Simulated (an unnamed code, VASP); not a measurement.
# Cross-check of Cu2O between VASP and the unnamed code

One calculation is typed for both programs; each brings its own data sets and cutoff. How far apart do they land? The cell comes out of the VASP series on this material, whose earlier steps may have relaxed, scaled or displaced it; both programs get it as it stands.

Calculated with the unnamed code; plane waves, with VASP 6.6.1 beside it; band structure at PBEsol.

**1. Set-up**

Symmetry: Pn-3m, No. 224, cubic system. The conventional cell has a = 4.260 Å, b = 4.260 Å, c = 4.260 Å, α = 90.00°, β = 90.00°, γ = 90.00°. Cu has 2 O at 1.84 Å nearest. Nearest to O lie 4 Cu at 1.84 Å. Farther neighbours and most contacts between anions are not listed.

**2. The unnamed code: band structure, PBEsol**

The unnamed code runs on its default PAW (the set named soft_2) files.

The same path points are solved in both programs, so levels can be compared one by one.

input.yaml

```yaml
crystal:
  lattice:
    - [4.26, 0.0, 0.0]
    - [0.0, 4.26, 0.0]
    - [0.0, 0.0, 4.26]
  atoms:
    - { symbol: Cu, position: [0.25, 0.25, 0.25] }
    - { symbol: Cu, position: [0.25, 0.75, 0.75] }
    - { symbol: Cu, position: [0.75, 0.75, 0.25] }
    - { symbol: Cu, position: [0.75, 0.25, 0.75] }
    - { symbol: O, position: [0.0, 0.0, 0.0] }
    - { symbol: O, position: [0.5, 0.5, 0.5] }
hamiltonian:
  xc: pbesol
  pseudopotentials: { kind: paw }
kpoints:
  mp_grid: { grid: [10, 10, 10] }
  band_path:
    path:
      - [0.0, 0.0, 0.0]
      - [0.0, 0.08696, 0.0]
      - [0.0, 0.19565, 0.0]
      - [0.0, 0.30435, 0.0]
      - [0.0, 0.41304, 0.0]
      - [0.0, 0.5, 0.0]
      - [0.1087, 0.5, 0.0]
      - [0.21739, 0.5, 0.0]
      - [0.32609, 0.5, 0.0]
      - [0.43478, 0.5, 0.0]
      - [0.47826, 0.47826, 0.0]
      - [0.36957, 0.36957, 0.0]
      - [0.26087, 0.26087, 0.0]
      - [0.15217, 0.15217, 0.0]
      - [0.04348, 0.04348, 0.0]
      - [0.02174, 0.02174, 0.02174]
      - [0.13043, 0.13043, 0.13043]
      - [0.23913, 0.23913, 0.23913]
      - [0.34783, 0.34783, 0.34783]
      - [0.45652, 0.45652, 0.45652]
      - [0.45652, 0.5, 0.45652]
      - [0.34783, 0.5, 0.34783]
      - [0.23913, 0.5, 0.23913]
      - [0.13043, 0.5, 0.13043]
      - [0.02174, 0.5, 0.02174]
      - [0.5, 0.5, 0.06522]
      - [0.5, 0.5, 0.17391]
      - [0.5, 0.5, 0.28261]
      - [0.5, 0.5, 0.3913]
      - [0.5, 0.5, 0.5]
    npoints: 1
scf:
  occupations: { method: gaussian, width: 0.02 }
  n_extra_bands: 9
output:
  forces: true
  stress: true
  eigenvalues: true
```

Launch:

```sh
> dft run input.yaml --threads 4 --pin off --max-ram 9216MiB --backend cpu --events-out ev --progress --plain --runs-dir out
```

Numbers of over 12 decimals in the logs are rounded to 6 here.

Log:

```text
scf.n_extra_bands = 9 over 44 filled bands (N_el = 88.0): the run solves 53 bands
Engine: dft, aarch64-unknown-linux-gnu
Pseudopotentials: kind: paw
Pseudopotential: Cu, paw, valence charge 19, recommended cutoff 420 eV (normal), Cu.paw
Pseudopotential: O, paw, valence charge 6, recommended cutoff 420 eV (normal), O.paw
Functional definition: PBEsol
  exchange = pbesol_x
  correlation = pbesol_c
Crystal: 6 atoms, lattice volume = 77.309 Å³
Basis set: ecut = 420 eV, 1503 PW (Γ), exchange–correlation on 60×60×60 points (8 copies of the dense FFT grid, shifted against one another)
Bands: 53, of which v1, the nominal top of the filled ones, is band 44 counted from 1 (43 counted from 0)
Symmetry: 48 space group operations
Space group: Pn-3m (ITA 224), of the structure as read, at distance tolerance 4.3e-5 Å
k-points: 56 of 1000
Non-local potential: Cu, projectors of the file, l = 0: 3, l = 1: 2, l = 2: 3, l = 3: 1
Non-local potential: O, projectors of the file, l = 0: 2, l = 1: 2, l = 2: 1
PAW form: soft (Blöchl's): semilocal exchange-correlation on the pseudo side does not see the compensation charge
PAW frozen core: Cu, regenerated for the run's functional, and the local potential with it (the file was generated under x = pbe(κ = 0.804, μ = 0.219515), c = pbe(β = 0.066725))
PAW frozen core: O, regenerated for the run's functional, and the local potential with it (the file was generated under x = pbe(κ = 0.804, μ = 0.219515), c = pbe(β = 0.066725))
PAW one-centre angular grid: Cu, 590 points (default); XC on 64 Gauss nodes
PAW one-centre angular grid: O, 110 points (default); XC on 64 Gauss nodes
Initial density: superposition of atomic densities (neutral atoms: chi_scale 0, normalization atom), corrected by the library's trained network
Initial wavefunctions: pseudopotential atomic-orbital guess
Functional: x = pbesol(κ = 0.804, μ = 0.123457), c = pbesol(β = 0.046)
SCF iter   1: F=—  HF=-27473.973342 eV  |F-HF|=—  |Δ(HF+E_count)|=         —  Δρ=1.99e-2  dr2=2.03e-1  ethr=1.77e-3  ⟨swp⟩=6.2  Hψ=10222  notcnv=0  defer=1
preconditioner: auto → Resta (q_TF=auto, 2.788 Å⁻¹)  ε∞=11.2  [insulator: Δε(μ)=0.493 eV  Ē_g=9.879 eV  σ=0.020 eV  W_gap=1.00  n_scr=26 (ndim 8)  ℏωp=31.6 eV  f_vac=0.023  D(μ)=0.00/eV (n_scr^D=0)  ε∞_Penn≈11.2]
SCF iter   2: F=—  HF=-27473.940638 eV  |F-HF|=—  |Δ(HF+E_count)|=   3.27e-2  Δρ=9.84e-3  dr2=3.88e-2  ethr=2.31e-4  ⟨swp⟩=2.2  Hψ=5242  notcnv=0  defer=161
SCF iter   3: F=—  HF=-27473.926310 eV  |F-HF|=—  |Δ(HF+E_count)|=   1.43e-2  Δρ=4.03e-3  dr2=8.48e-3  ethr=4.41e-5  ⟨swp⟩=2.6  Hψ=5041  notcnv=0  defer=161
SCF iter   4: F=—  HF=-27473.924950 eV  |F-HF|=—  |Δ(HF+E_count)|=   1.36e-3  Δρ=1.38e-3  dr2=1.29e-3  ethr=9.63e-6  ⟨swp⟩=2.4  Hψ=3841  notcnv=0  defer=161
SCF iter   5: F=—  HF=-27473.924756 eV  |F-HF|=—  |Δ(HF+E_count)|=   1.94e-4  Δρ=3.79e-4  dr2=6.74e-5  ethr=1.46e-6  ⟨swp⟩=2.4  Hψ=3914  notcnv=0  defer=161
SCF iter   6: F=—  HF=-27473.924680 eV  |F-HF|=—  |Δ(HF+E_count)|=   7.64e-5  Δρ=7.31e-5  dr2=3.84e-6  ethr=7.66e-8  ⟨swp⟩=2.0  Hψ=4200  notcnv=0  defer=161
SCF iter   7: F=—  HF=-27473.924680 eV  |F-HF|=—  |Δ(HF+E_count)|=   2.26e-8  Δρ=3.71e-5  dr2=8.84e-7  ethr=4.36e-9  ⟨swp⟩=2.0  Hψ=4391  notcnv=0  defer=161
SCF iter   8: F=-27473.924680 eV  HF=-27473.924680 eV  |F-HF|=1.70e-9  |Δ(HF+E_count)|=  4.47e-10  Δρ=2.90e-6  dr2=5.57e-9  ethr=1.14e-10  ⟨swp⟩=7.3  Hψ=12096  notcnv=0
SCF 1 converged in 8 iterations: F = -27473.924680 eV  dr2 = 5.57e-9
  greatest PAW one-centre occupation: 1.000 electrons in one spin orbital (limit 2), on the Cu atom at site 3 (counted from 0), in its partial waves of l = 0
NSCF: frozen V_eff on 30 k-points
SCF converged after 8 iterations
Free energy (F): -27473.924680 eV
Harris-Foulkes:  -27473.924680 eV  (|F-HF|=1.70e-9)
Internal energy: -27473.924680 eV  (E = F + TS)
E sigma→0 (E₀):  -27473.924680 eV
Fermi energy:    11.076031 eV
--- Per-component energies (eV) ---
  E_band       = -1839.623390
  E_kinetic    = 1543.095715
  E_local      = -19732.954890  (includes V_loc(G=0)·N_el)
  E_nonlocal   = 1684.226389
  E_hartree    = 8598.952888
  E_xc         = -493.693709
  E_vxc        = -637.855793  (∫ρ·V_xc dr)
  E_paw        = -6824.193252  (= ΣΔE_a)
  E_vpaw       = -1894.051023  (= ΣTr[D̂ρ^β])
  E_aug_tail   = 0.005945  (compensation charges beyond the density's cutoff)
  E_ewald      = -12250.259150
  E_core_change = 0.895385  (= ΣΔE_core)
  E_smearing   = -0.000000  (= −TS)
  E_closure    = 0.000000  (closes the sum)
  Σ components = -27473.924680   (vs F -27473.924680, Δ=0.00e0)
--- Forces (eV/Å), atoms counted from 1 ---
  atom   1  Cu     0.00000000    -0.00000000     0.00000000
  atom   2  Cu     0.00000000    -0.00000000    -0.00000000
  atom   3  Cu     0.00000000    -0.00000000    -0.00000000
  atom   4  Cu     0.00000000    -0.00000000     0.00000000
  atom   5  O      0.00000000    -0.00000000     0.00000000
  atom   6  O      0.00000000    -0.00000000    -0.00000000
  max |Σ_I F_I| component: 1.62e-17 eV/Å
--- Stress (GPa, compression-positive) ---
       -3.277432       0.000000       0.000000
        0.000000      -3.277432       0.000000
        0.000000       0.000000      -3.277432
  P = ⅓ Tr σ = -3.2774 GPa (-32.774 kbar)
--- Band table (eV; the first three rows and the last of 56) ---
  k-point 0: bands = [... 40 lower, 9.2781, 10.8265, 10.8265, 10.8265, 11.3247, 11.9741, 11.9741, 18.6928, ... 5 higher]
  k-point 1: bands = [... 40 lower, 9.2678, 10.3874, 10.8013, 10.8013, 11.4124, 12.1416, 12.4442, 18.4535, ... 5 higher]
  k-point 2: bands = [... 40 lower, 9.2501, 9.7329, 10.7275, 10.7275, 11.6681, 12.5943, 13.1250, 18.1353, ... 5 higher]
  k-point 55: bands = [... 40 lower, 9.8185, 10.2597, 10.2597, 10.2597, 13.1953, 13.1953, 13.1953, 15.6670, ... 5 higher]
```

Run time: 5.3 s. Hardware: 4 threads of Arm Neoverse V1, shared host; peak memory 0.47 GiB; 20 s of CPU time.

In the SCF lines HF is the Harris–Foulkes energy and dr2 the Hartree energy of the density residual, in eV; the loop may stop once dr2 is under the threshold and the program's other checks hold. Hψ counts applications of the Hamiltonian.

**3. VASP: band structure, PBEsol**

The same cell, functional, mesh and smearing now go to VASP, with its own data sets and cutoff.

Lines of VASP's logs that name or quote its potential files are left out.

INCAR

```
SYSTEM = Cu2O
PREC = Accurate
ENCUT = 520
EDIFF = 1E-06
NELM = 100
ISMEAR = 0
SIGMA = 0.02
LREAL = .FALSE.
ALGO = Normal
GGA = PS
NBANDS = 44
LORBIT = 11
LWAVE = .FALSE.
LCHARG = .FALSE.
KPAR = 4
ISIF = 2
```

POSCAR

```
Cu2O
1.0
    4.2600000000      0.0000000000      0.0000000000
    0.0000000000      4.2600000000      0.0000000000
    0.0000000000      0.0000000000      4.2600000000
Cu O
4 2
Direct
    0.2500000000      0.2500000000      0.2500000000
    0.2500000000      0.7500000000      0.7500000000
    0.7500000000      0.7500000000      0.2500000000
    0.7500000000      0.2500000000      0.7500000000
    0.0000000000      0.0000000000      0.0000000000
    0.5000000000      0.5000000000      0.5000000000
```

KPOINTS

```
Automatic mesh
0
Gamma
10 10 10
0 0 0
```

KPOINTS_OPT

```
Line mode
24
Line-mode
Reciprocal
  0.00000000   0.00000000   0.00000000 GAMMA
  0.00000000   0.50000000   0.00000000 X

  0.00000000   0.50000000   0.00000000 X
  0.50000000   0.50000000   0.00000000 M

  0.50000000   0.50000000   0.00000000 M
  0.00000000   0.00000000   0.00000000 GAMMA

  0.00000000   0.00000000   0.00000000 GAMMA
  0.50000000   0.50000000   0.50000000 R

  0.50000000   0.50000000   0.50000000 R
  0.00000000   0.50000000   0.00000000 X

  0.50000000   0.50000000   0.00000000 M
  0.50000000   0.50000000   0.50000000 R
```

PAW data sets: Cu and O (PBE family, release 64).

Launch:

```sh
> mpirun -np 4 vasp_std
```

Log:

```text
[banner, memory and clock lines left out]
running    4 mpi-ranks, on    1 nodes
 distrk:  each k-point on    1 cores,    4 groups
 distr:  one band on    1 cores,    1 groups

 POSCAR found type information on POSCAR CuO
 POSCAR found :  2 types and       6 ions
|                                                                             |
|               ----> ADVICE to this user running VASP <----                  |
|                                                                             |
|     You enforced a specific xc type in the INCAR file but a different       |
|     [... a line on the potential file left out ...]
|     I HOPE YOU KNOW WHAT YOU ARE DOING!                                     |
|                                                                             |

 LDA part: xc-table for (Slater+PW92), standard interpolation
 POSCAR, INCAR and KPOINTS ok, starting setup
 FFT: planning ... GRIDC
 FFT: planning ... GRID_SOFT
 FFT: planning ... GRID
 WAVECAR not read
 entering main loop
       N       E                     dE             d eps       ncg     rms          rms(c)
DAV:   1     0.556306933009E+03    0.55631E+03   -0.23520E+04  4976   0.200E+03
DAV:   2     0.643773564347E+02   -0.49193E+03   -0.45205E+03  4928   0.412E+02
DAV:   3    -0.303065998514E+02   -0.94684E+02   -0.87805E+02  5236   0.190E+02
DAV:   4    -0.361548901692E+02   -0.58483E+01   -0.57634E+01  6812   0.570E+01
DAV:   5    -0.362375227197E+02   -0.82633E-01   -0.82565E-01  6336   0.713E+00    0.193E+01
DAV:   6    -0.339456073087E+02    0.22919E+01   -0.43887E+01  6384   0.122E+02    0.135E+01
DAV:   7    -0.299486058926E+02    0.39970E+01   -0.12787E+01  6664   0.796E+01    0.281E+00
DAV:   8    -0.299660158256E+02   -0.17410E-01   -0.96341E-01  6888   0.605E+00    0.152E+00
DAV:   9    -0.299377755661E+02    0.28240E-01   -0.55671E-02  6196   0.269E+00    0.539E-01
DAV:  10    -0.299332949840E+02    0.44806E-02   -0.18371E-02  6856   0.198E+00    0.167E-01
DAV:  11    -0.299330891433E+02    0.20584E-03   -0.17993E-03  7308   0.480E-01    0.619E-02
DAV:  12    -0.299330268588E+02    0.62285E-04   -0.25117E-04  6776   0.167E-01    0.150E-02
DAV:  13    -0.299330277008E+02   -0.84200E-06   -0.49427E-05  6968   0.860E-02    0.625E-03
DAV:  14    -0.299330274482E+02    0.25254E-06   -0.43638E-06  5112   0.311E-02
   1 F= -.29933027E+02 E0= -.29933027E+02  d E =-.382831E-27
 Start KPOINTS_OPT (optional k-point list driver)
k-point batch [1-56\144]
       N       E                     dE             ncg
DAV:   1     0.332465265765E+05   -0.30556E+05     5060
DAV:   2     0.678921970981E+04   -0.26457E+05     4936
DAV:   3     0.164598159303E+04   -0.51432E+04     5248
DAV:   4     0.133368401623E+04   -0.31230E+03     6388
DAV:   5     0.132937493654E+04   -0.43091E+01     5964
DAV:   6     0.132928148219E+04   -0.93454E-01     6236
DAV:   7     0.132927804949E+04   -0.34327E-02     6096
DAV:   8     0.132927787788E+04   -0.17161E-03     5552
DAV:   9     0.132927786870E+04   -0.91744E-05     4464
DAV:  10     0.132927786760E+04   -0.11001E-05     3348
DAV:  11     0.132927786722E+04   -0.38474E-06     3152
[...]
k-point batch [113-144\144]
       N       E                     dE             ncg
DAV:   1     0.639456904275E+05   -0.37571E+05     2896
DAV:   2     0.488772017618E+05   -0.15068E+05     2816
DAV:   3     0.459853898180E+05   -0.28918E+04     2988
DAV:   4     0.458210738974E+05   -0.16432E+03     3632
DAV:   5     0.458184682227E+05   -0.26057E+01     3400
DAV:   6     0.458184050536E+05   -0.63169E-01     3472
DAV:   7     0.458184025235E+05   -0.25302E-02     3396
DAV:   8     0.458184023900E+05   -0.13350E-03     3192
DAV:   9     0.458184023827E+05   -0.72768E-05     2596
DAV:  10     0.458184023820E+05   -0.70335E-06     1928
```

From OUTCAR (step 3):

```text
ion  position               nearest neighbor table
   1  0.250  0.250  0.250-   5 1.84   6 1.84
   2  0.250  0.750  0.750-   5 1.84   6 1.84
   3  0.750  0.750  0.250-   5 1.84   6 1.84
   4  0.750  0.250  0.750-   5 1.84   6 1.84
   5  0.000  0.000  0.000-   1 1.84   2 1.84   3 1.84   4 1.84
   6  0.500  0.500  0.500-   1 1.84   2 1.84   3 1.84   4 1.84

  LATTYP: Found a simple cubic cell.
 ALAT       =     4.2600000000

 Subroutine GETGRP returns: Found 48 space group operations
 (whereof 24 operations were pure point group operations)

The static configuration has the point symmetry T_d .
 The point group associated with its full space group is O_h .

 Found     56 irreducible k-points:

   k-points           NKPTS =     56   k-points in BZ     NKDIM =     56   number of bands    NBANDS=     44

   dimension x,y,z NGX =    32 NGY =   32 NGZ =   32
   dimension x,y,z NGXF=    64 NGYF=   64 NGZF=   64

   ENCUT  =  520.0 eV  38.22 Ry    6.18 a.u.   7.92  7.92  7.92*2*pi/ulx,y,z

   NELECT =      56.0000    total number of electrons

 k-points in reciprocal lattice and weights: Automatic mesh
   0.00000000  0.00000000  0.00000000       0.001
   0.10000000  0.00000000  0.00000000       0.006
   0.20000000  0.00000000  0.00000000       0.006
   0.30000000  0.00000000  0.00000000       0.006
   0.40000000  0.00000000  0.00000000       0.006
   0.50000000  0.00000000  0.00000000       0.003
   0.10000000  0.10000000  0.00000000       0.012
   0.20000000  0.10000000  0.00000000       0.024
   0.30000000  0.10000000  0.00000000       0.024
[...]
0.50000000  0.50000000  0.40000000       0.006
   0.50000000  0.50000000  0.50000000       0.001

 average (electrostatic) potential at core
       1 -65.9209       2 -65.9209       3 -65.9209       4 -65.9209       5 -72.0240
       6 -72.0240

 E-fermi :   4.7535

 k-point     1 :       0.0000    0.0000    0.0000
  band No.  band energies     occupation
    ...
     24       3.0384      2.00000
     25       3.0384      2.00000
     26       4.6081      2.00000
     27       4.6081      2.00000
     28       4.6081      2.00000
     29       5.0991      0.00000
     30       5.7864      0.00000
     31       5.7864      0.00000
     32      12.5040      0.00000
     33      12.5040      0.00000
    ...

 k-point     2 :       0.1000    0.0000    0.0000
  band No.  band energies     occupation
    ...
     24       3.0289      2.00000
     25       3.0289      2.00000
     26       4.1764      2.00000
     27       4.5830      2.00000
     28       4.5830      2.00000
     29       5.1878      0.00000
     30       5.9522      0.00000
     31       6.2487      0.00000
     32      12.2653      0.00000
     33      12.4537      0.00000
    ...

 k-point     3 :       0.2000    0.0000    0.0000
  band No.  band energies     occupation
    ...
     24       3.0186      2.00000
     25       3.0186      2.00000
     26       3.5254      2.00000
     27       4.5095      2.00000
     28       4.5095      2.00000
     29       5.4461      0.00000
     30       6.4017      0.00000
     31       6.9239      0.00000
     32      11.9476      0.00000
     33      12.1498      0.00000
    ...

  Total       -1.1245196     -1.1245196     -1.1245196      0.0000000      0.0000000      0.0000000
  in kB      -23.3049850    -23.3049850    -23.3049850      0.0000000      0.0000000      0.0000000
  external PRESSURE =     -23.3049850 kB  Pullay stress =       0.0000000 kB

  energy-cutoff  :      520.00
  volume of cell :       77.31
      direct lattice vectors                 reciprocal lattice vectors
     4.260000000  0.000000000  0.000000000     0.234741784  0.000000000  0.000000000
     0.000000000  4.260000000  0.000000000     0.000000000  0.234741784  0.000000000
     0.000000000  0.000000000  4.260000000     0.000000000  0.000000000  0.234741784

 POSITION                                       TOTAL-FORCE (eV/Angst)
 -----------------------------------------------------------------------------------
      1.06500      1.06500      1.06500        -0.000000      0.000000     -0.000000
      1.06500      3.19500      3.19500         0.000000      0.000000     -0.000000
      3.19500      3.19500      1.06500         0.000000     -0.000000      0.000000
      3.19500      1.06500      3.19500        -0.000000     -0.000000     -0.000000
      0.00000      0.00000      0.00000         0.000000     -0.000000      0.000000
      2.13000      2.13000      2.13000         0.000000     -0.000000      0.000000
 -----------------------------------------------------------------------------------
    total drift:                               -0.000000      0.000000      0.000000

  FREE ENERGIE OF THE ION-ELECTRON SYSTEM (eV)
  ---------------------------------------------------
  free  energy   TOTEN  =       -29.9330274482 eV

  energy  without entropy=      -29.9330274482  energy(sigma->0) =      -29.93302745

 total charge
# of ion       s       p       d       tot
------------------------------------------
    1        0.428   0.331   9.222   9.980
    2        0.428   0.331   9.222   9.980
    3        0.428   0.331   9.222   9.980
    4        0.428   0.331   9.222   9.980
    5        1.538   3.465   0.000   5.004
    6        1.538   3.465   0.000   5.004
--------------------------------------------------
tot          4.787   8.254  36.886  49.927

[... 3 further parts left out ...]
```

This run has no spin polarisation, although Cu can carry a moment. LASPH is off, so gradient terms of the non-spherical density inside the spheres are left out; for open d or f shells this can shift gaps and moments.

**4. Differences**

Known differences besides the PAW data sets themselves: the data sets hold 88 valence electrons in the unnamed code (default PAW (the set named soft_2) files) and 56 in VASP; the cutoff is 420 eV in the unnamed code and 520 eV in VASP; the unnamed code makes its cores anew for this functional, VASP keeps those of its PBE data sets; VASP leaves aspherical gradient terms in its spheres out (LASPH is not set), the unnamed code keeps them. Total energies have different zeros and are not compared.

Both answers:

| quantity | unnamed code | VASP | difference |
| --- | --- | --- | --- |
| pressure (GPa) | -3.28 | -2.33 | -0.95 |
| gap over the path points (eV) | 0.498 | 0.491 | +0.007 |

Levels at points of the path, from each program's valence-band top (eV; 4 filled, then empty):

| k (reciprocal lattice) | unnamed code | VASP |
| --- | --- | --- |
| 0.000 0.000 0.000 | -1.55 0.00 0.00 0.00 0.50 1.15 1.15 | -1.57 0.00 0.00 0.00 0.49 1.18 1.18 |
| 0.000 0.087 0.000 | -1.56 -0.35 -0.02 -0.02 0.56 1.27 1.53 | -1.58 -0.35 -0.02 -0.02 0.56 1.30 1.55 |
| 0.000 0.196 0.000 | -1.58 -1.07 -0.10 -0.10 0.83 1.74 2.27 | -1.59 -1.06 -0.09 -0.09 0.82 1.77 2.29 |
| 0.000 0.304 0.000 | -1.46 -1.46 -0.22 -0.22 1.26 2.46 2.69 | -1.46 -1.46 -0.22 -0.22 1.26 2.48 2.70 |
| 0.000 0.413 0.000 | -1.26 -1.26 -0.35 -0.35 1.79 2.57 3.35 | -1.26 -1.26 -0.35 -0.35 1.79 2.58 3.37 |
| 0.000 0.500 0.000 | -1.19 -1.19 -0.40 -0.40 2.22 2.22 4.16 | -1.19 -1.19 -0.40 -0.40 2.23 2.23 4.18 |
| 0.109 0.500 0.000 | -1.21 -1.21 -0.44 -0.44 2.24 2.24 4.07 | -1.20 -1.20 -0.44 -0.44 2.25 2.25 4.09 |
| 0.217 0.500 0.000 | -1.24 -1.24 -0.52 -0.52 2.22 2.22 3.89 | -1.24 -1.24 -0.52 -0.52 2.23 2.23 3.91 |
| 0.326 0.500 0.000 | -1.24 -1.24 -0.60 -0.60 2.06 2.06 3.80 | -1.24 -1.24 -0.60 -0.60 2.07 2.07 3.82 |
| 0.435 0.500 0.000 | -1.22 -1.22 -0.65 -0.65 1.89 1.89 3.80 | -1.21 -1.21 -0.65 -0.65 1.90 1.90 3.82 |

Among the levels compared (up to four filled and three empty ones at each point), filled levels agree within 21 meV and empty ones within 31 meV. The unnamed code's pressure holds a Pulay correction of 0.40 GPa; VASP's holds none.

**5. What came out**

```json
{
 "difference in gap over the path points (band structure, PBEsol)": "0.0071 eV",
 "difference in pressure (band structure, PBEsol)": "-0.95 GPa"
}
```

**Reading.** The difference in pressure is -0.95 GPa (band structure, PBEsol), within the 1 GPa picked in this series as the mark of a large difference. 1 further run on this material is not shown. How closely two codes agree says nothing of how well the functional describes the real material.

[Lines on the potential files, build, host, timing and source positions are cut from VASP's logs without a mark.]

[Logs are printed without paths, hosts, clocks, repeated set-up lines and the standing remarks that a program may print on its own settings, such as how far it seeks lower states.]

[Hosts, paths, dates, database ids (printed as entryN), source tags and the programs' standing remarks are cut or masked in the printed files.]
